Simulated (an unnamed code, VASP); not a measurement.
## Cross-check of SnO2 (amorphous SnO2) between VASP and the unnamed code

One calculation is typed for both programs; each brings its own data sets. How far apart do they land? Of the first pair: The structure shown is the start of the unnamed-code relaxation below; VASP solves that cell, so the two are compared at the walk's first step.

Main program and level: unnamed code; plane waves, with VASP 6.6.1 beside it; r2SCAN.

## Step 1: Set-up

The cell holds 72 atoms: 24 Sn and 48 O. Cell: a = 9.676 Å, b = 9.779 Å, c = 9.908 Å, α = 93.1°, β = 88.4°, γ = 88.7°. As first built, before any earlier steps moved the atoms or strained the cell (in the runner's words): 72 atoms (24 Sn, 48 O) placed at random at 6.03 g/cm^3, melted at 5000 K for 10 ps at fixed volume with the Morse and Coulomb pair potential with partial charges (Pedone, Malavasi, Menziani, Cormack and Segre, J. Phys. Chem. B 110, 11780 (2006)). Quenched from 5000 K to 300 K at 50 K/ps and fixed volume, held 10 ps at zero pressure, then minimised at fixed cell.

## Step 2: unnamed code: relaxation, r2SCAN

The unnamed code runs on its default PAW (the set named soft_2) files.

The two programs are compared at the cell with which this relaxation starts, whose forces are those of its first step.

input.yaml reads:

```yaml
crystal:
  lattice:
    - [9.67403, 0.11522, 0.13692]
    - [0.11623, 9.775, -0.26483]
    - [0.13427, -0.26346, 9.90318]
  atoms:
    - { symbol: Sn, position: [0.73172, 0.67309, 0.33424] }
    - { symbol: Sn, position: [0.04439, 0.22036, 0.42573] }
    - { symbol: Sn, position: [0.51658, 0.17173, 0.07205] }
    - { symbol: Sn, position: [0.76552, 0.47058, 0.57757] }
    - { symbol: Sn, position: [0.24475, 0.70048, 0.35707] }
    - { symbol: Sn, position: [0.47932, 0.71871, 0.59906] }
    - { symbol: Sn, position: [0.98948, 0.20167, 0.9469] }
    - { symbol: Sn, position: [0.19448, 0.46467, 0.75911] }
    - { symbol: Sn, position: [0.21486, 0.04069, 0.17515] }
    - { symbol: Sn, position: [0.57694, 0.00156, 0.47901] }
    - { symbol: Sn, position: [0.81678, 0.01891, 0.23335] }
    - { symbol: Sn, position: [0.99772, 0.72622, 0.11479] }
    - { symbol: Sn, position: [0.82699, 0.53069, 0.94042] }
    - { symbol: Sn, position: [0.0012, 0.68891, 0.64555] }
    - { symbol: Sn, position: [0.27348, 0.82912, 0.88846] }
    - { symbol: Sn, position: [0.36853, 0.28763, 0.43586] }
    - { symbol: Sn, position: [0.49394, 0.85637, 0.13659] }
    - { symbol: Sn, position: [0.19611, 0.98569, 0.59819] }
    - { symbol: Sn, position: [0.46172, 0.54058, 0.06406] }
    - { symbol: Sn, position: [0.11865, 0.42857, 0.18314] }
    - { symbol: Sn, position: [0.80191, 0.92259, 0.88517] }
    - { symbol: Sn, position: [0.81273, 0.14066, 0.63052] }
    - { symbol: Sn, position: [0.51707, 0.38274, 0.7763] }
    - { symbol: Sn, position: [0.75288, 0.3715, 0.20837] }
    - { symbol: O, position: [0.87164, 0.54768, 0.74596] }
    - { symbol: O, position: [0.60169, 0.95851, 0.27441] }
    - { symbol: O, position: [0.37262, 0.99901, 0.03499] }
    - { symbol: O, position: [0.35389, 0.36023, 0.64108] }
    - { symbol: O, position: [0.63574, 0.95217, 0.00809] }
    - { symbol: O, position: [0.37359, 0.17495, 0.23313] }
    - { symbol: O, position: [0.85566, 0.7391, 0.97015] }
    - { symbol: O, position: [0.70042, 0.17646, 0.17779] }
    - { symbol: O, position: [0.35331, 0.46754, 0.89202] }
    - { symbol: O, position: [0.898, 0.85275, 0.718] }
    - { symbol: O, position: [0.61994, 0.51887, 0.92154] }
    - { symbol: O, position: [0.39419, 0.91399, 0.54392] }
    - { symbol: O, position: [0.54442, 0.20589, 0.46735] }
    - { symbol: O, position: [0.07515, 0.3116, 0.80694] }
    - { symbol: O, position: [0.83902, 0.33937, 0.00694] }
    - { symbol: O, position: [0.8598, 0.81958, 0.25114] }
    - { symbol: O, position: [0.54899, 0.37611, 0.14309] }
    - { symbol: O, position: [0.65445, 0.01801, 0.66456] }
    - { symbol: O, position: [0.44542, 0.78528, 0.78191] }
    - { symbol: O, position: [0.03682, 0.05993, 0.28568] }
    - { symbol: O, position: [0.13541, 0.86652, 0.05804] }
    - { symbol: O, position: [0.86184, 0.63251, 0.49454] }
    - { symbol: O, position: [0.37636, 0.60783, 0.46343] }
    - { symbol: O, position: [0.50278, 0.21796, 0.8867] }
    - { symbol: O, position: [0.13225, 0.80204, 0.51756] }
    - { symbol: O, position: [0.23917, 0.13281, 0.47043] }
    - { symbol: O, position: [0.14503, 0.22792, 0.07923] }
    - { symbol: O, position: [0.69689, 0.31636, 0.6941] }
    - { symbol: O, position: [0.91156, 0.02397, 0.04436] }
    - { symbol: O, position: [0.15282, 0.67837, 0.80388] }
    - { symbol: O, position: [0.3111, 0.87209, 0.26996] }
    - { symbol: O, position: [0.78366, 0.06388, 0.43036] }
    - { symbol: O, position: [0.85605, 0.11188, 0.82288] }
    - { symbol: O, position: [0.19063, 0.98524, 0.79604] }
    - { symbol: O, position: [0.95003, 0.33342, 0.26729] }
    - { symbol: O, position: [0.11044, 0.51953, 0.59065] }
    - { symbol: O, position: [0.29973, 0.5302, 0.19516] }
    - { symbol: O, position: [0.04433, 0.53584, 0.02135] }
    - { symbol: O, position: [0.68244, 0.47075, 0.38351] }
    - { symbol: O, position: [0.57904, 0.54697, 0.64978] }
    - { symbol: O, position: [0.06967, 0.63219, 0.27795] }
    - { symbol: O, position: [0.56421, 0.67757, 0.20252] }
    - { symbol: O, position: [0.01325, 0.08555, 0.57837] }
    - { symbol: O, position: [0.8115, 0.5641, 0.16263] }
    - { symbol: O, position: [0.62924, 0.78888, 0.47779] }
    - { symbol: O, position: [0.89312, 0.30903, 0.53461] }
    - { symbol: O, position: [0.38378, 0.72527, 0.02342] }
    - { symbol: O, position: [0.18991, 0.35921, 0.36604] }
kpoints:
  mp_grid: { grid: [1, 1, 1] }
hamiltonian:
  xc: r2scan
scf:
  occupations: { method: fermi_dirac, width: 0.05 }
output:
  forces: true
  eigenvalues: true
  stress: true
relax:
  f_tol: 0.05
  max_steps: 70
```

Started as:

```sh
> dft run input.yaml --threads 4 --pin off --max-ram 8192MiB --backend cpu --events-out ev --progress --plain --runs-dir out
```

Numbers of over 12 decimals in the logs are rounded to 6 here.

The log of the run:

```text
Warning: output.stress: scf.convergence.dr2_threshold = 1e-7 eV (the SCF's general default) is looser than the 7.2e-9 eV advised for a printed stress (1e-10 eV for each atom of the cell: 72). What an SCF threshold leaves in a stress goes as its square root, and in the free energy as the threshold itself, and one threshold admits the most on a small cell: [figures from the program's tests cut] Every solve of this run  [...]
Engine: dft, x86_64-unknown-linux-gnu
Pseudopotentials: kind: paw
Pseudopotential: Sn, paw, valence charge 14, recommended cutoff 500 eV (meta_gga), Sn.paw
Pseudopotential: O, paw, valence charge 6, recommended cutoff 500 eV (meta_gga), O.paw
Functional definition: r2SCAN
  parameter k0 = 0.174
  parameter k1 = 0.065
  parameter a1 = 4.9479
  exchange = r2scan_x(k0 = k0, k1 = k1, a1 = a1)
  correlation = r2scan_c
Crystal: 72 atoms, lattice volume = 935.485 Å³
Basis set: ecut = 500 eV, 23751 PW (Γ), exchange–correlation on 288×288×300 points (64 copies of the dense FFT grid, shifted against one another)
Bands: 384, of which v1, the nominal top of the filled ones, is band 312 counted from 1 (311 counted from 0)
Symmetry: 1 space group operations
Space group: P1 (ITA 1), of the structure as read, at distance tolerance 9.8e-5 Å
k-points: 1
Non-local potential: Sn, projectors of the file, l = 0: 2, l = 1: 2, l = 2: 2, l = 3: 2
Non-local potential: O, projectors of the file, l = 0: 2, l = 1: 2, l = 2: 1
PAW form: soft (Blöchl's): semilocal exchange-correlation on the pseudo side does not see the compensation charge
PAW frozen core: Sn, regenerated for the run's functional (the file was generated under x = pbe(κ = 0.804, μ = 0.219515), c = pbe(β = 0.066725))
PAW frozen core: O, regenerated for the run's functional (the file was generated under x = pbe(κ = 0.804, μ = 0.219515), c = pbe(β = 0.066725))
PAW one-centre angular grid: Sn, 590 points (default); XC on 249 of its mesh's 2787 points in the sphere
PAW one-centre angular grid: O, 302 points (default); XC on 160 Gauss nodes
Initial density: superposition of atomic densities (neutral atoms: chi_scale 0, normalization atom), corrected by the library's trained network
Initial wavefunctions: pseudopotential atomic-orbital guess
Functional: x = r2scan, c = r2scan; τ floored in thin density (d = 2e-4 eV/Å³)
SCF iter   1: F=—  HF=-172207.873890 eV  |F-HF|=—  |Δ(HF+E_count)|=         —  Δρ=1.17e-2  dr2=1.15e0  dr2_τ=3.29e0  ethr=1.77e-3  ⟨swp⟩=5.0  Hψ=1410  notcnv=0  defer=42
preconditioner: auto → Resta (q_TF=auto, 2.550 Å⁻¹)  ε∞=3.3  [insulator: Δε(μ)=1.156 eV  Ē_g=19.970 eV  σ=0.050 eV  W_gap=1.00  n_scr=252 (ndim 8)  ℏωp=30.3 eV  f_vac=0.077  D(μ)=0.00/eV (n_scr^D=0)  ε∞_Penn≈3.3]
SCF iter   2: F=—  HF=-172209.023398 eV  |F-HF|=—  |Δ(HF+E_count)|=    1.15e0  Δρ=6.56e-3  dr2=2.26e-1  dr2_τ=2.25e-2  ethr=1.84e-4  ⟨swp⟩=2.0  Hψ=635  notcnv=0  defer=64
SCF iter   3: F=—  HF=-172209.013910 eV  |F-HF|=—  |Δ(HF+E_count)|=   9.49e-3  Δρ=2.12e-3  dr2=3.57e-2  dr2_τ=4.47e-3  ethr=3.62e-5  ⟨swp⟩=2.0  Hψ=474  notcnv=0  defer=64
SCF iter   4: F=—  HF=-172209.011523 eV  |F-HF|=—  |Δ(HF+E_count)|=   2.39e-3  Δρ=9.37e-4  dr2=7.10e-3  dr2_τ=1.31e-3  ethr=5.71e-6  ⟨swp⟩=2.0  Hψ=490  notcnv=0  defer=64
SCF iter   5: F=—  HF=-172209.010506 eV  |F-HF|=—  |Δ(HF+E_count)|=   1.02e-3  Δρ=2.18e-4  dr2=3.43e-4  dr2_τ=3.75e-5  ethr=1.14e-6  ⟨swp⟩=2.0  Hψ=539  notcnv=0  defer=64
SCF iter   6: F=—  HF=-172209.010680 eV  |F-HF|=—  |Δ(HF+E_count)|=   1.75e-4  Δρ=1.25e-4  dr2=1.33e-4  dr2_τ=1.76e-5  ethr=5.49e-8  ⟨swp⟩=2.0  Hψ=506  notcnv=0  defer=64
SCF iter   7: F=-172209.010662 eV  HF=-172209.010664 eV  |F-HF|=2.21e-6  |Δ(HF+E_count)|=   1.61e-5  Δρ=3.23e-5  dr2=8.10e-6  dr2_τ=9.87e-7  ethr=1.00e-8  ⟨swp⟩=11.0  Hψ=2050  notcnv=0
SCF 1 converged in 7 iterations: F = -172209.010662 eV  dr2 = 8.10e-6
  greatest PAW one-centre occupation: 0.996 electrons in one spin orbital (limit 2), on the Sn atom at site 16 (counted from 0), in its partial waves of l = 2
[...]
--- Relaxed structure (5 steps of the walk, 4 accepted, 0 SCFs on fresh bases) ---
  F+E_penalty+E_count = -172209.08027559 eV   max|allowed force component| = 3.498e-2 eV/Å
  atoms:
    - { symbol: Sn, position: [0.732795, 0.673312, 0.333687] }
    - { symbol: Sn, position: [0.045580, 0.222634, 0.425059] }
    - { symbol: Sn, position: [0.518706, 0.170290, 0.073474] }
    - { symbol: Sn, position: [0.765538, 0.472229, 0.578458] }
    - { symbol: Sn, position: [0.243594, 0.700125, 0.354014] }
    - { symbol: Sn, position: [0.476170, 0.717803, 0.597969] }
    - { symbol: Sn, position: [0.991182, 0.199368, 0.945041] }
    - { symbol: Sn, position: [0.194483, 0.463302, 0.761345] }
    - { symbol: Sn, position: [0.214941, 0.041166, 0.174586] }
    - { symbol: Sn, position: [0.577780, -0.00080756, 0.481261] }
    - { symbol: Sn, position: [0.817625, 0.018487, 0.234514] }
    - { symbol: Sn, position: [0.997244, 0.727227, 0.111547] }
    - { symbol: Sn, position: [0.826443, 0.531354, 0.940517] }
    - { symbol: Sn, position: [0.00132654, 0.688696, 0.644491] }
    - { symbol: Sn, position: [0.272527, 0.828991, 0.888594] }
    - { symbol: Sn, position: [0.368258, 0.286679, 0.437489] }
    - { symbol: Sn, position: [0.494157, 0.857276, 0.137017] }
    - { symbol: Sn, position: [0.195587, 0.985137, 0.598376] }
    - { symbol: Sn, position: [0.462246, 0.540830, 0.064675] }
    - { symbol: Sn, position: [0.118850, 0.429005, 0.182082] }
    - { symbol: Sn, position: [0.799662, 0.925915, 0.883522] }
    - { symbol: Sn, position: [0.812474, 0.139712, 0.628915] }
    - { symbol: Sn, position: [0.518350, 0.382036, 0.777390] }
    - { symbol: Sn, position: [0.753657, 0.372177, 0.207815] }
    - { symbol: O, position: [0.870458, 0.549312, 0.746137] }
    - { symbol: O, position: [0.601613, 0.958162, 0.275138] }
    - { symbol: O, position: [0.370104, 0.997957, 0.033589] }
    - { symbol: O, position: [0.354905, 0.359582, 0.642867] }
    - { symbol: O, position: [0.634126, 0.957923, 0.010022] }
    - { symbol: O, position: [0.374762, 0.173431, 0.232973] }
    - { symbol: O, position: [0.851674, 0.740673, 0.969612] }
    - { symbol: O, position: [0.701813, 0.177766, 0.181730] }
    - { symbol: O, position: [0.353802, 0.467504, 0.893655] }
    - { symbol: O, position: [0.898339, 0.854044, 0.717447] }
    - { symbol: O, position: [0.619949, 0.518070, 0.921773] }
    - { symbol: O, position: [0.393957, 0.914734, 0.544220] }
    - { symbol: O, position: [0.545000, 0.203822, 0.469104] }
    - { symbol: O, position: [0.077005, 0.310354, 0.807217] }
    - { symbol: O, position: [0.840621, 0.339301, 0.00699043] }
    - { symbol: O, position: [0.859587, 0.818744, 0.250472] }
    - { symbol: O, position: [0.549258, 0.375714, 0.144142] }
    - { symbol: O, position: [0.655904, 0.017930, 0.667252] }
    - { symbol: O, position: [0.444216, 0.787275, 0.780560] }
    - { symbol: O, position: [0.036945, 0.060992, 0.285883] }
    - { symbol: O, position: [0.135117, 0.865198, 0.058434] }
    - { symbol: O, position: [0.862520, 0.632024, 0.494376] }
    - { symbol: O, position: [0.375003, 0.607037, 0.462639] }
    - { symbol: O, position: [0.506619, 0.217392, 0.888009] }
[...]
- { symbol: O, position: [0.068483, 0.633045, 0.276214] }
    - { symbol: O, position: [0.563806, 0.677549, 0.203777] }
    - { symbol: O, position: [0.013560, 0.086374, 0.576906] }
    - { symbol: O, position: [0.811668, 0.563905, 0.161339] }
    - { symbol: O, position: [0.627869, 0.786860, 0.479142] }
    - { symbol: O, position: [0.890421, 0.308030, 0.531674] }
    - { symbol: O, position: [0.386450, 0.726277, 0.023076] }
    - { symbol: O, position: [0.190494, 0.360348, 0.365224] }
```

Run time: 1.7 min. Hardware: 4 threads of Intel Xeon Platinum 8488C (Sapphire Rapids), shared host; peak memory 2.6 GiB.

The column dr2 measures how far the density is from self-consistency, as an energy; F and HF (Harris–Foulkes) agree once it is small.

## Step 3: VASP: single point, r2SCAN, start cell, pair 1

The same cell, functional, mesh and smearing now go to VASP, with its own data sets.

Lines of VASP's logs that name or quote its potential files are left out.

INCAR reads:

```
SYSTEM = SnO2
PREC = Accurate
ENCUT = 580
EDIFF = 1E-06
NELM = 120
ISMEAR = -1
SIGMA = 0.05
LREAL = Auto
ALGO = Normal
METAGGA = R2SCAN
LASPH = .TRUE.
NBANDS = 368
LORBIT = 11
LWAVE = .FALSE.
LCHARG = .FALSE.
ISIF = 2
GGA_COMPAT = .FALSE.
EFERMI = MIDGAP
LMIXTAU = .TRUE.
NCORE = 2
```

POSCAR reads:

```
SnO2
1.0
    9.6740300000      0.1152200000      0.1369200000
    0.1162300000      9.7750000000     -0.2648300000
    0.1342700000     -0.2634600000      9.9031800000
Sn O
24 48
Direct
    0.7317207006      0.6730895921      0.3342428511
    0.0443894055      0.2203629956      0.4257300114
    0.5165753353      0.1717302472      0.0720525959
    0.7655189428      0.4705845839      0.5775730686
    0.2447521965      0.7004780003      0.3570667319
    0.4793171295      0.7187111685      0.5990609256
    0.9894758489      0.2016739754      0.9469009233
    0.1944758128      0.4646740040      0.7591129302
    0.2148590043      0.0406945686      0.1751516834
    0.5769366380      0.0015575684      0.4790096036
    0.8167816674      0.0189123222      0.2333467436
    0.9977205316      0.7262185193      0.1147930821
    0.8269923133      0.5306880801      0.9404161428
    0.0012042271      0.6889143105      0.6455482273
    0.2734784093      0.8291214547      0.8884551802
    0.3685274708      0.2876286762      0.4358614022
    0.4939435676      0.8563655682      0.1365885039
    0.1961141754      0.9856882849      0.5981904677
    0.4617172273      0.5405810142      0.0640646487
    0.1186472669      0.4285707542      0.1831384675
    0.8019114266      0.9225894172      0.8851734133
    0.8127316779      0.1406623396      0.6305219521
    0.5170730745      0.3827363142      0.7763024011
    0.7528757501      0.3715038545      0.2083675767
    0.8716411330      0.5476829366      0.7459621827
    0.6016878746      0.9585135896      0.2744128704
    0.3726251554      0.9990061911      0.0349935044
    0.3538910629      0.3602275163      0.6410813788
    0.6357374097      0.9521720487      0.0080901849
    0.3735943967      0.1749538220      0.2331251654
    0.8556550039      0.7391005018      0.9701509720
    0.7004234099      0.1764643435      0.1777945144
    0.3533053098      0.4675400514      0.8920209538
    0.8980000560      0.8527464544      0.7179995391
    0.6199440313      0.5188703562      0.9215352745
    0.3941928918      0.9139931849      0.5439242672
    0.5444181537      0.2058926922      0.4673533984
    0.0751532596      0.3116047259      0.8069359837
    0.8390219434      0.3393714039      0.0069368470
    0.8597987621      0.8195806065      0.2511441664
    0.5489927727      0.3761067298      0.1430890133
    0.6544507070      0.0180132297      0.6645605808
    0.4454235181      0.7852767091      0.7819081793
    0.0368177621      0.0599307255      0.2856789805
    0.1354133136      0.8665153736      0.0580357497
    0.8618416127      0.6325104592      0.4945385615
    0.3763609509      0.6078292796      0.4634309471
    0.5027799792      0.2179622036      0.8867032908
    0.1322495682      0.8020377215      0.5175606259
    0.2391660630      0.1328063444      0.4704271241
    0.1450347445      0.2279245365      0.0792273894
    0.6968898915      0.3163550894      0.6940964573
    0.9115599096      0.0239650100      0.0443631107
    0.1528232245      0.6783714450      0.8038759827
    0.3110998725      0.8720898887      0.2699597271
    0.7836642495      0.0638760549      0.4303584290
    0.8560452867      0.1118836015      0.8228791574
    0.1906341926      0.9852439533      0.7960393048
    0.9500340448      0.3334176249      0.2672899340
    0.1104409783      0.5195280160      0.5906451287
    0.2997273548      0.5301975899      0.1951568646
    0.0443303183      0.5358380790      0.0213503431
    0.6824447584      0.4707526557      0.3835060142
    0.5790430084      0.5469742492      0.6497784168
    0.0696710414      0.6321944858      0.2779495785
    0.5642068193      0.6775701225      0.2025197662
    0.0132517931      0.0855500298      0.5783739949
    0.8115023799      0.5640967624      0.1626324918
    0.6292367899      0.7888775961      0.4777923205
    0.8931230794      0.3090274260      0.5346114401
    0.3837756226      0.7252738086      0.0234195182
    0.1899106746      0.3592076211      0.3660366049
```

KPOINTS reads:

```
Automatic mesh
0
Gamma
1 1 1
0 0 0
```

The projector-augmented-wave data sets are Sn_d and O (PBE family, release 64).

Started as:

```sh
> mpirun -np 8 vasp_gam
```

The log of the run:

```text
[banner, memory and clock lines left out]
running    8 mpi-ranks, on    1 nodes
[...]
|                                                                             |
|               ----> ADVICE to this user running VASP <----                  |
|                                                                             |
|     You enforced a specific xc type in the INCAR file but a different       |
|     [... a line on the potential file left out ...]
|     I HOPE YOU KNOW WHAT YOU ARE DOING!                                     |
|                                                                             |

 LDA part: xc-table for (None), standard interpolation
 POSCAR, INCAR and KPOINTS ok, starting setup
[...]
entering main loop
       N       E                     dE             d eps       ncg     rms          rms(c)
DAV:   1     0.180869712563E+05    0.18087E+05   -0.26755E+05   744   0.330E+03
DAV:   2     0.375324701856E+04   -0.14334E+05   -0.13715E+05   736   0.104E+03
DAV:   3    -0.511279230646E+03   -0.42645E+04   -0.39731E+04   768   0.406E+02
DAV:   4    -0.118819840717E+04   -0.67692E+03   -0.65771E+03   848   0.171E+02
[...]
DAV:  24    -0.995369904823E+03    0.16044E-05   -0.17000E-06   480   0.540E-03    0.109E-03
DAV:  25    -0.995369906298E+03   -0.14750E-05   -0.77299E-07   456   0.304E-03    0.584E-04
DAV:  26    -0.995369906892E+03   -0.59436E-06   -0.31851E-07   416   0.234E-03
   1 F= -.99536991E+03 E0= -.99536983E+03  d E =-.156564E-03
```

From OUTCAR (step 3):

```text
 POSITION                                       TOTAL-FORCE (eV/Angst)
 -----------------------------------------------------------------------------------
      7.20180      6.57570      3.23200         0.186899      0.024816     -0.118351
      0.51220      2.04700      4.16380         0.192031      0.083562     -0.212422
      5.02700      1.71920      0.73880        -0.007474     -0.134426      0.115328
      7.53790      4.53600      5.70000         0.165931      0.283672      0.051946
      2.49710      6.78130      3.38410        -0.265010      0.085775     -0.335648
      4.80090      6.92280      5.80790        -0.067389      0.115031     -0.265251
      9.72280      1.83590      9.45940         0.102561     -0.312830     -0.286391
      2.03730      4.36460      7.42120        -0.135784     -0.249375      0.258615
      2.10680      0.37640      1.75320        -0.017208      0.038609      0.009637
      5.64580     -0.04450      4.82230         0.093511     -0.121635      0.098169
      7.93510      0.21750      2.41770         0.128731     -0.049016      0.078082
      9.75180      7.18350      1.08110         0.209468      0.272939     -0.174898
      8.18830      5.03500      9.28580        -0.005418      0.169604     -0.003240
      0.17840      6.56420      6.21070        -0.100590      0.019275     -0.173742
[...]
-----------------------------------------------------------------------------------
    total drift:                               -0.016894      0.008493      0.026104

  FREE ENERGIE OF THE ION-ELECTRON SYSTEM (eV)
  ---------------------------------------------------
  free  energy   TOTEN  =      -995.3699068921 eV

  energy  without entropy=     -995.3697503284  energy(sigma->0) =     -995.36982861
```

The run ends at a pressure of 1.03 GPa, with forces up to 0.46 eV/Å.

(Continued in part 2 of 2.)

[Lines on the potential files, build, host, timing and source positions are cut from VASP's logs without a mark.]

[Logs are printed without paths, hosts, clocks, repeated set-up lines and the standing remarks that a program may print on its own settings, such as how far it seeks lower states.]

[Hosts, paths, dates, database ids (printed as entryN), source tags and the programs' standing remarks are cut or masked in the printed files.]

[VASP runs that did not converge can be left out without a line of their own.]
